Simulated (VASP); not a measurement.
# TbSe (Fm-3m) in VASP: notebook, part 4 of 8

VASP 6.6.1. The steps go on from the part before.

## 36. Equation of state, LDA, collinear spin, ferromagnetic start, 22.94 Å³/atom

File INCAR:

```
SYSTEM = TbSe
ADDGRID = .False.
ALGO = Normal
EDIFF = 1E-6
ENCUT = 460
GGA = CA
ISIF = 2
ISMEAR = 0
ISPIN = 2
LASPH = .True.
LCHARG = .False.
LMAXMIX = 6
LORBIT = 11
LREAL = .False.
LWAVE = .False.
MAGMOM = 6 0
NELM = 100
PREC = Accurate
SIGMA = 0.2
```

File KPOINTS:

```
k-points
0
Gamma
  5 5 5
  0 0 0
```

File POSCAR:

```
TbSe
1.0
    0.0000000000      2.8415030680      2.8415030680
    2.8415030680      0.0000000000      2.8415030680
    2.8415030680      2.8415030680      0.0000000000
Tb Se
1 1
Direct
    0.0000000000      0.0000000000      0.0000000000
    0.5000000000      0.5000000000      0.5000000000
```

Potentials or basis: VASP PAW PBE potentials, release 64 (Tb, Se).

The run is started by

```console
$ cat potpaw_PBE.64/Tb/POTCAR potpaw_PBE.64/Se/POTCAR > POTCAR
$ mpirun -np 1 vasp_std > vasp.out
```

Run time: 15 s. Hardware: 1 thread of Intel Xeon 6975P-C (Granite Rapids), shared host; peak memory 0.16 GiB.

The run converged, but some of its settings lie outside the range that counts as converged, so its numbers aren't taken as properties of the crystal.

What came out:

* Free energy: -17.9617 eV
* Pressure: -0.3 GPa
* Band gap on the k mesh: none (metal or under the smearing width)
* Net moment: 5.62 μB per cell
* Site moments: Tb +5.54; Se -0.02 μB
* Valence electrons inside the program's atomic spheres: Tb 16.38; Se 3.97

Caveat: the k mesh is coarse (spacing up to 0.38 Å⁻¹), so the values aren't converged; the magnetic or orbital state may not be the lowest; the PAW data sets were made with another functional, which shifts forces and pressure a little; spin-orbit coupling is left out, which moves the levels of the heavy elements; without U or exact exchange the f levels are misplaced, which can shift volumes.

## 37. Equation of state, LDA, collinear spin, ferromagnetic start, 24.36 Å³/atom

INCAR is that of step 36.

KPOINTS is that of step 36.

File POSCAR:

```
TbSe
1.0
    0.0000000000      2.8989226405      2.8989226405
    2.8989226405      0.0000000000      2.8989226405
    2.8989226405      2.8989226405      0.0000000000
Tb Se
1 1
Direct
    0.0000000000      0.0000000000      0.0000000000
    0.5000000000      0.5000000000      0.5000000000
```

The run is started by

```console
$ cat potpaw_PBE.64/Tb/POTCAR potpaw_PBE.64/Se/POTCAR > POTCAR
$ mpirun -np 1 vasp_std > vasp.out
```

It took 17 s on 1 thread of Intel Xeon 6975P-C (Granite Rapids), shared host; peak memory 0.17 GiB.

These settings aren't checked as converged: the numbers below hold their error.

What came out:

```yaml
Free_energy: -17.9218 eV
Pressure: -4.5 GPa
Band_gap_on_the_k_mesh: none (metal or under the smearing width)
Net_moment: 5.59 μB per cell
Site_moments: Tb +5.52; Se -0.02 μB
Valence_electrons_inside_the_program's_atomic_spheres: Tb 16.35; Se 3.93
```

Caveat: the k mesh is coarse (spacing up to 0.38 Å⁻¹), so the values aren't converged; the magnetic or orbital state may not be the lowest; the PAW data sets were made with another functional, which shifts forces and pressure a little; spin-orbit coupling is left out, which moves the levels of the heavy elements; without U or exact exchange the f levels are misplaced, which can shift volumes.

## 38. Equation of state, LDA, collinear spin, ferromagnetic start, 22.94 Å³/atom

Changes to INCAR since step 37:

```diff
@@ -18,2 +18,2 @@
 PREC = Accurate
-SIGMA = 0.2
+SIGMA = 0.01
```

KPOINTS is that of step 37.

File POSCAR:

```
TbSe
1.0
    0.0000000000      2.8415030680      2.8415030680
    2.8415030680      0.0000000000      2.8415030680
    2.8415030680      2.8415030680      0.0000000000
Tb Se
1 1
Direct
    0.0000000000      0.0000000000      0.0000000000
    0.5000000000      0.5000000000      0.5000000000
```

The run is started by

```console
$ cat potpaw_PBE.64/Tb/POTCAR potpaw_PBE.64/Se/POTCAR > POTCAR
$ mpirun -np 1 vasp_std > vasp.out
```

Run time: 26 s. Hardware: 1 thread of Intel Xeon 6975P-C (Granite Rapids), shared host; peak memory 0.16 GiB.

These settings aren't checked as converged: the numbers below hold their error.

Results:

```
Free energy                                           : -17.8329 eV
Pressure                                              : -0.6 GPa
Band gap on the k mesh                                : none (metal or under the smearing width)
Net moment                                            : 5.71 μB per cell
Site moments                                          : Tb +5.59; Se -0.01 μB
Valence electrons inside the program's atomic spheres : Tb 16.37; Se 3.97
```

Caveat: the k mesh is coarse (spacing up to 0.38 Å⁻¹), so the values aren't converged; the magnetic or orbital state may not be the lowest; the PAW data sets were made with another functional, which shifts forces and pressure a little; spin-orbit coupling is left out, which moves the levels of the heavy elements; without U or exact exchange the f levels are misplaced, which can shift volumes.

## 39. Equation of state, LDA, collinear spin, ferromagnetic start, 24.36 Å³/atom

INCAR is that of step 38.

KPOINTS is that of step 38.

File POSCAR:

```
TbSe
1.0
    0.0000000000      2.8989226405      2.8989226405
    2.8989226405      0.0000000000      2.8989226405
    2.8989226405      2.8989226405      0.0000000000
Tb Se
1 1
Direct
    0.0000000000      0.0000000000      0.0000000000
    0.5000000000      0.5000000000      0.5000000000
```

Potentials or basis: VASP PAW PBE potentials, release 64 (Tb, Se).

The run is started by

```console
$ cat potpaw_PBE.64/Tb/POTCAR potpaw_PBE.64/Se/POTCAR > POTCAR
$ mpirun -np 1 vasp_std > vasp.out
```

Wall time 28 s (1 thread of Intel Xeon 6975P-C (Granite Rapids), shared host); peak memory 0.17 GiB.

These settings aren't checked as converged: the numbers below hold their error.

Results:

```
Free energy                                           : -17.7829 eV
Pressure                                              : -5.2 GPa
Band gap on the k mesh                                : none (metal or under the smearing width)
Net moment                                            : 5.70 μB per cell
Site moments                                          : Tb +5.58; Se -0.01 μB
Valence electrons inside the program's atomic spheres : Tb 16.34; Se 3.93
```

Caveat: the k mesh is coarse (spacing up to 0.38 Å⁻¹), so the values aren't converged; the magnetic or orbital state may not be the lowest; the PAW data sets were made with another functional, which shifts forces and pressure a little; spin-orbit coupling is left out, which moves the levels of the heavy elements; without U or exact exchange the f levels are misplaced, which can shift volumes.

## 40. Equation of state, LDA, collinear spin, ferromagnetic start, 22.94 Å³/atom

Changes to INCAR since step 39:

```diff
@@ -17,3 +17,3 @@
 NELM = 100
-PREC = Accurate
-SIGMA = 0.01
+PREC = Low
+SIGMA = 0.05
```

KPOINTS is that of step 39.

File POSCAR:

```
TbSe
1.0
    0.0000000000      2.8415030680      2.8415030680
    2.8415030680      0.0000000000      2.8415030680
    2.8415030680      2.8415030680      0.0000000000
Tb Se
1 1
Direct
    0.0000000000      0.0000000000      0.0000000000
    0.5000000000      0.5000000000      0.5000000000
```

The run is started by

```console
$ cat potpaw_PBE.64/Tb/POTCAR potpaw_PBE.64/Se/POTCAR > POTCAR
$ mpirun -np 1 vasp_std > vasp.out
```

It took 12 s on 1 thread of Intel Xeon 6975P-C (Granite Rapids), shared host; peak memory 0.14 GiB.

These settings aren't checked as converged: the numbers below hold their error.

Results:

| Quantity | Value |
| --- | --- |
| Free energy | -17.8461 eV |
| Pressure | -0.7 GPa |
| Band gap on the k mesh | none (metal or under the smearing width) |
| Net moment | 5.64 μB per cell |
| Site moments | Tb +5.57; Se -0.01 μB |
| Valence electrons inside the program's atomic spheres | Tb 16.37; Se 3.97 |

Caveat: the k mesh is coarse (spacing up to 0.38 Å⁻¹), so the values aren't converged; the magnetic or orbital state may not be the lowest; the PAW data sets were made with another functional, which shifts forces and pressure a little; spin-orbit coupling is left out, which moves the levels of the heavy elements; without U or exact exchange the f levels are misplaced, which can shift volumes.

## 41. Equation of state, LDA, collinear spin, ferromagnetic start, 24.36 Å³/atom

INCAR is that of step 40.

KPOINTS is that of step 40.

File POSCAR:

```
TbSe
1.0
    0.0000000000      2.8989226405      2.8989226405
    2.8989226405      0.0000000000      2.8989226405
    2.8989226405      2.8989226405      0.0000000000
Tb Se
1 1
Direct
    0.0000000000      0.0000000000      0.0000000000
    0.5000000000      0.5000000000      0.5000000000
```

The run is started by

```console
$ cat potpaw_PBE.64/Tb/POTCAR potpaw_PBE.64/Se/POTCAR > POTCAR
$ mpirun -np 1 vasp_std > vasp.out
```

It took 10 s on 1 thread of Intel Xeon 6975P-C (Granite Rapids), shared host; peak memory 0.13 GiB.

These settings aren't checked as converged: the numbers below hold their error.

What came out:

```yaml
Free_energy: -17.7961 eV
Pressure: -4.7 GPa
Band_gap_on_the_k_mesh: none (metal or under the smearing width)
Net_moment: 5.66 μB per cell
Site_moments: Tb +5.55; Se -0.01 μB
Valence_electrons_inside_the_program's_atomic_spheres: Tb 16.34; Se 3.93
```

Caveat: the k mesh is coarse (spacing up to 0.38 Å⁻¹), so the values aren't converged; the magnetic or orbital state may not be the lowest; the PAW data sets were made with another functional, which shifts forces and pressure a little; spin-orbit coupling is left out, which moves the levels of the heavy elements; without U or exact exchange the f levels are misplaced, which can shift volumes.

## 42. Equation of state, LDA, collinear spin, ferromagnetic start, 22.94 Å³/atom

Changes to INCAR since step 41:

```diff
@@ -17,3 +17,3 @@
 NELM = 100
-PREC = Low
+PREC = Normal
 SIGMA = 0.05
```

KPOINTS is that of step 41.

File POSCAR:

```
TbSe
1.0
    0.0000000000      2.8415030680      2.8415030680
    2.8415030680      0.0000000000      2.8415030680
    2.8415030680      2.8415030680      0.0000000000
Tb Se
1 1
Direct
    0.0000000000      0.0000000000      0.0000000000
    0.5000000000      0.5000000000      0.5000000000
```

Potentials or basis: VASP PAW PBE potentials, release 64 (Tb, Se).

The run is started by

```console
$ cat potpaw_PBE.64/Tb/POTCAR potpaw_PBE.64/Se/POTCAR > POTCAR
$ mpirun -np 1 vasp_std > vasp.out
```

It took 13 s on 1 thread of Intel Xeon 6975P-C (Granite Rapids), shared host; peak memory 0.15 GiB.

These settings aren't checked as converged: the numbers below hold their error.

Results:

| Property | Result |
| --- | --- |
| Free energy | -17.8458 eV |
| Pressure | -0.9 GPa |
| Band gap on the k mesh | none (metal or under the smearing width) |
| Net moment | 5.64 μB per cell |
| Site moments | Tb +5.57; Se -0.01 μB |
| Valence electrons inside the program's atomic spheres | Tb 16.37; Se 3.97 |

Caveat: the k mesh is coarse (spacing up to 0.38 Å⁻¹), so the values aren't converged; the magnetic or orbital state may not be the lowest; the PAW data sets were made with another functional, which shifts forces and pressure a little; spin-orbit coupling is left out, which moves the levels of the heavy elements; without U or exact exchange the f levels are misplaced, which can shift volumes.

## 43. Equation of state, LDA, collinear spin, ferromagnetic start, 24.36 Å³/atom

INCAR is that of step 42.

KPOINTS is that of step 42.

File POSCAR:

```
TbSe
1.0
    0.0000000000      2.8989226405      2.8989226405
    2.8989226405      0.0000000000      2.8989226405
    2.8989226405      2.8989226405      0.0000000000
Tb Se
1 1
Direct
    0.0000000000      0.0000000000      0.0000000000
    0.5000000000      0.5000000000      0.5000000000
```

The run is started by

```console
$ cat potpaw_PBE.64/Tb/POTCAR potpaw_PBE.64/Se/POTCAR > POTCAR
$ mpirun -np 1 vasp_std > vasp.out
```

Wall time 10 s (1 thread of Intel Xeon 6975P-C (Granite Rapids), shared host); peak memory 0.15 GiB.

The run converged, but some of its settings lie outside the range that counts as converged, so its numbers aren't taken as properties of the crystal.

Results:

- Free energy: -17.7950 eV
- Pressure: -4.5 GPa
- Band gap on the k mesh: none (metal or under the smearing width)
- Net moment: 5.66 μB per cell
- Site moments: Tb +5.55; Se -0.01 μB
- Valence electrons inside the program's atomic spheres: Tb 16.34; Se 3.93

Caveat: the k mesh is coarse (spacing up to 0.38 Å⁻¹), so the values aren't converged; the magnetic or orbital state may not be the lowest; the PAW data sets were made with another functional, which shifts forces and pressure a little; spin-orbit coupling is left out, which moves the levels of the heavy elements; without U or exact exchange the f levels are misplaced, which can shift volumes.

## 44. Equation of state, LDA, collinear spin, ferromagnetic start, 22.94 Å³/atom

Changes to INCAR since step 43:

```diff
@@ -13,3 +13,3 @@
 LORBIT = 11
-LREAL = .False.
+LREAL = Auto
 LWAVE = .False.
@@ -17,3 +17,3 @@
 NELM = 100
-PREC = Normal
+PREC = Accurate
 SIGMA = 0.05
```

KPOINTS is that of step 43.

File POSCAR:

```
TbSe
1.0
    0.0000000000      2.8415030680      2.8415030680
    2.8415030680      0.0000000000      2.8415030680
    2.8415030680      2.8415030680      0.0000000000
Tb Se
1 1
Direct
    0.0000000000      0.0000000000      0.0000000000
    0.5000000000      0.5000000000      0.5000000000
```

The run is started by

```console
$ cat potpaw_PBE.64/Tb/POTCAR potpaw_PBE.64/Se/POTCAR > POTCAR
$ mpirun -np 1 vasp_std > vasp.out
```

Run time: 82 s. Hardware: 1 thread of Intel Xeon 6975P-C (Granite Rapids), shared host; peak memory 0.17 GiB.

The run converged, but some of its settings lie outside the range that counts as converged, so its numbers aren't taken as properties of the crystal.

What came out:

* Free energy: -17.8459 eV
* Pressure: -0.9 GPa
* Band gap on the k mesh: none (metal or under the smearing width)
* Net moment: 5.64 μB per cell
* Site moments: Tb +5.57; Se -0.01 μB
* Valence electrons inside the program's atomic spheres: Tb 16.37; Se 3.97

Caveat: the k mesh is coarse (spacing up to 0.38 Å⁻¹), so the values aren't converged; the magnetic or orbital state may not be the lowest; the PAW data sets were made with another functional, which shifts forces and pressure a little; spin-orbit coupling is left out, which moves the levels of the heavy elements; without U or exact exchange the f levels are misplaced, which can shift volumes.

## 45. Equation of state, LDA, collinear spin, ferromagnetic start, 24.36 Å³/atom

INCAR is that of step 44.

KPOINTS is that of step 44.

File POSCAR:

```
TbSe
1.0
    0.0000000000      2.8989226405      2.8989226405
    2.8989226405      0.0000000000      2.8989226405
    2.8989226405      2.8989226405      0.0000000000
Tb Se
1 1
Direct
    0.0000000000      0.0000000000      0.0000000000
    0.5000000000      0.5000000000      0.5000000000
```

Potentials or basis: VASP PAW PBE potentials, release 64 (Tb, Se).

The run is started by

```console
$ cat potpaw_PBE.64/Tb/POTCAR potpaw_PBE.64/Se/POTCAR > POTCAR
$ mpirun -np 1 vasp_std > vasp.out
```

Run time: 37 s. Hardware: 1 thread of Intel Xeon 6975P-C (Granite Rapids), shared host; peak memory 0.16 GiB.

The run converged, but some of its settings lie outside the range that counts as converged, so its numbers aren't taken as properties of the crystal.

What came out:

```yaml
Free_energy: -17.7951 eV
Pressure: -4.7 GPa
Band_gap_on_the_k_mesh: none (metal or under the smearing width)
Net_moment: 5.66 μB per cell
Site_moments: Tb +5.55; Se -0.01 μB
Valence_electrons_inside_the_program's_atomic_spheres: Tb 16.34; Se 3.93
```

Caveat: the k mesh is coarse (spacing up to 0.38 Å⁻¹), so the values aren't converged; the magnetic or orbital state may not be the lowest; the PAW data sets were made with another functional, which shifts forces and pressure a little; spin-orbit coupling is left out, which moves the levels of the heavy elements; without U or exact exchange the f levels are misplaced, which can shift volumes.

## 46. Equation of state, LDA, collinear spin, ferromagnetic start, 22.94 Å³/atom

Changes to INCAR since step 45:

```diff
@@ -3,3 +3,3 @@
 ALGO = Normal
-EDIFF = 1E-6
+EDIFF = 0.01
 ENCUT = 460
@@ -13,3 +13,3 @@
 LORBIT = 11
-LREAL = Auto
+LREAL = .False.
 LWAVE = .False.
```

KPOINTS is that of step 45.

File POSCAR:

```
TbSe
1.0
    0.0000000000      2.8415030680      2.8415030680
    2.8415030680      0.0000000000      2.8415030680
    2.8415030680      2.8415030680      0.0000000000
Tb Se
1 1
Direct
    0.0000000000      0.0000000000      0.0000000000
    0.5000000000      0.5000000000      0.5000000000
```

The run is started by

```console
$ cat potpaw_PBE.64/Tb/POTCAR potpaw_PBE.64/Se/POTCAR > POTCAR
$ mpirun -np 1 vasp_std > vasp.out
```

It took 9.3 s on 1 thread of Intel Xeon 6975P-C (Granite Rapids), shared host; peak memory 0.16 GiB.

These settings aren't checked as converged: the numbers below hold their error.

Results:

```
Free energy                                           : -17.8402 eV
Pressure                                              : -9.0 GPa
Band gap on the k mesh                                : none (metal or under the smearing width)
Net moment                                            : 5.64 μB per cell
Site moments                                          : Tb +5.63; Se -0.01 μB
Valence electrons inside the program's atomic spheres : Tb 16.33; Se 3.98
```

Caveat: the k mesh is coarse (spacing up to 0.38 Å⁻¹), so the values aren't converged; the magnetic or orbital state may not be the lowest; the PAW data sets were made with another functional, which shifts forces and pressure a little; spin-orbit coupling is left out, which moves the levels of the heavy elements; without U or exact exchange the f levels are misplaced, which can shift volumes.

## 47. Equation of state, LDA, collinear spin, ferromagnetic start, 24.36 Å³/atom

INCAR is that of step 46.

KPOINTS is that of step 46.

File POSCAR:

```
TbSe
1.0
    0.0000000000      2.8989226405      2.8989226405
    2.8989226405      0.0000000000      2.8989226405
    2.8989226405      2.8989226405      0.0000000000
Tb Se
1 1
Direct
    0.0000000000      0.0000000000      0.0000000000
    0.5000000000      0.5000000000      0.5000000000
```

The run is started by

```console
$ cat potpaw_PBE.64/Tb/POTCAR potpaw_PBE.64/Se/POTCAR > POTCAR
$ mpirun -np 1 vasp_std > vasp.out
```

It took 11 s on 1 thread of Intel Xeon 6975P-C (Granite Rapids), shared host; peak memory 0.17 GiB.

The run converged, but some of its settings lie outside the range that counts as converged, so its numbers aren't taken as properties of the crystal.

What came out:

- Free energy: -17.8048 eV
- Pressure: -10.2 GPa
- Band gap on the k mesh: none (metal or under the smearing width)
- Net moment: 5.68 μB per cell
- Site moments: Tb +5.62; Se -0.01 μB
- Valence electrons inside the program's atomic spheres: Tb 16.30; Se 3.95

Caveat: the k mesh is coarse (spacing up to 0.38 Å⁻¹), so the values aren't converged; the magnetic or orbital state may not be the lowest; the PAW data sets were made with another functional, which shifts forces and pressure a little; spin-orbit coupling is left out, which moves the levels of the heavy elements; without U or exact exchange the f levels are misplaced, which can shift volumes.

## 48. Equation of state, LDA, collinear spin, ferromagnetic start, 22.94 Å³/atom

Changes to INCAR since step 47:

```diff
@@ -3,3 +3,3 @@
 ALGO = Normal
-EDIFF = 0.01
+EDIFF = 0.001
 ENCUT = 460
```

KPOINTS is that of step 47.

File POSCAR:

```
TbSe
1.0
    0.0000000000      2.8415030680      2.8415030680
    2.8415030680      0.0000000000      2.8415030680
    2.8415030680      2.8415030680      0.0000000000
Tb Se
1 1
Direct
    0.0000000000      0.0000000000      0.0000000000
    0.5000000000      0.5000000000      0.5000000000
```

Potentials or basis: VASP PAW PBE potentials, release 64 (Tb, Se).

The run is started by

```console
$ cat potpaw_PBE.64/Tb/POTCAR potpaw_PBE.64/Se/POTCAR > POTCAR
$ mpirun -np 1 vasp_std > vasp.out
```

It took 13 s on 1 thread of Intel Xeon 6975P-C (Granite Rapids), shared host; peak memory 0.16 GiB.

The run converged, but some of its settings lie outside the range that counts as converged, so its numbers aren't taken as properties of the crystal.

What came out:

* Free energy: -17.8460 eV
* Pressure: -1.9 GPa
* Band gap on the k mesh: none (metal or under the smearing width)
* Net moment: 5.67 μB per cell
* Site moments: Tb +5.58; Se -0.01 μB
* Valence electrons inside the program's atomic spheres: Tb 16.36; Se 3.98

Caveat: the k mesh is coarse (spacing up to 0.38 Å⁻¹), so the values aren't converged; the magnetic or orbital state may not be the lowest; the PAW data sets were made with another functional, which shifts forces and pressure a little; spin-orbit coupling is left out, which moves the levels of the heavy elements; without U or exact exchange the f levels are misplaced, which can shift volumes.

(Part 4 of 8 ends here.)
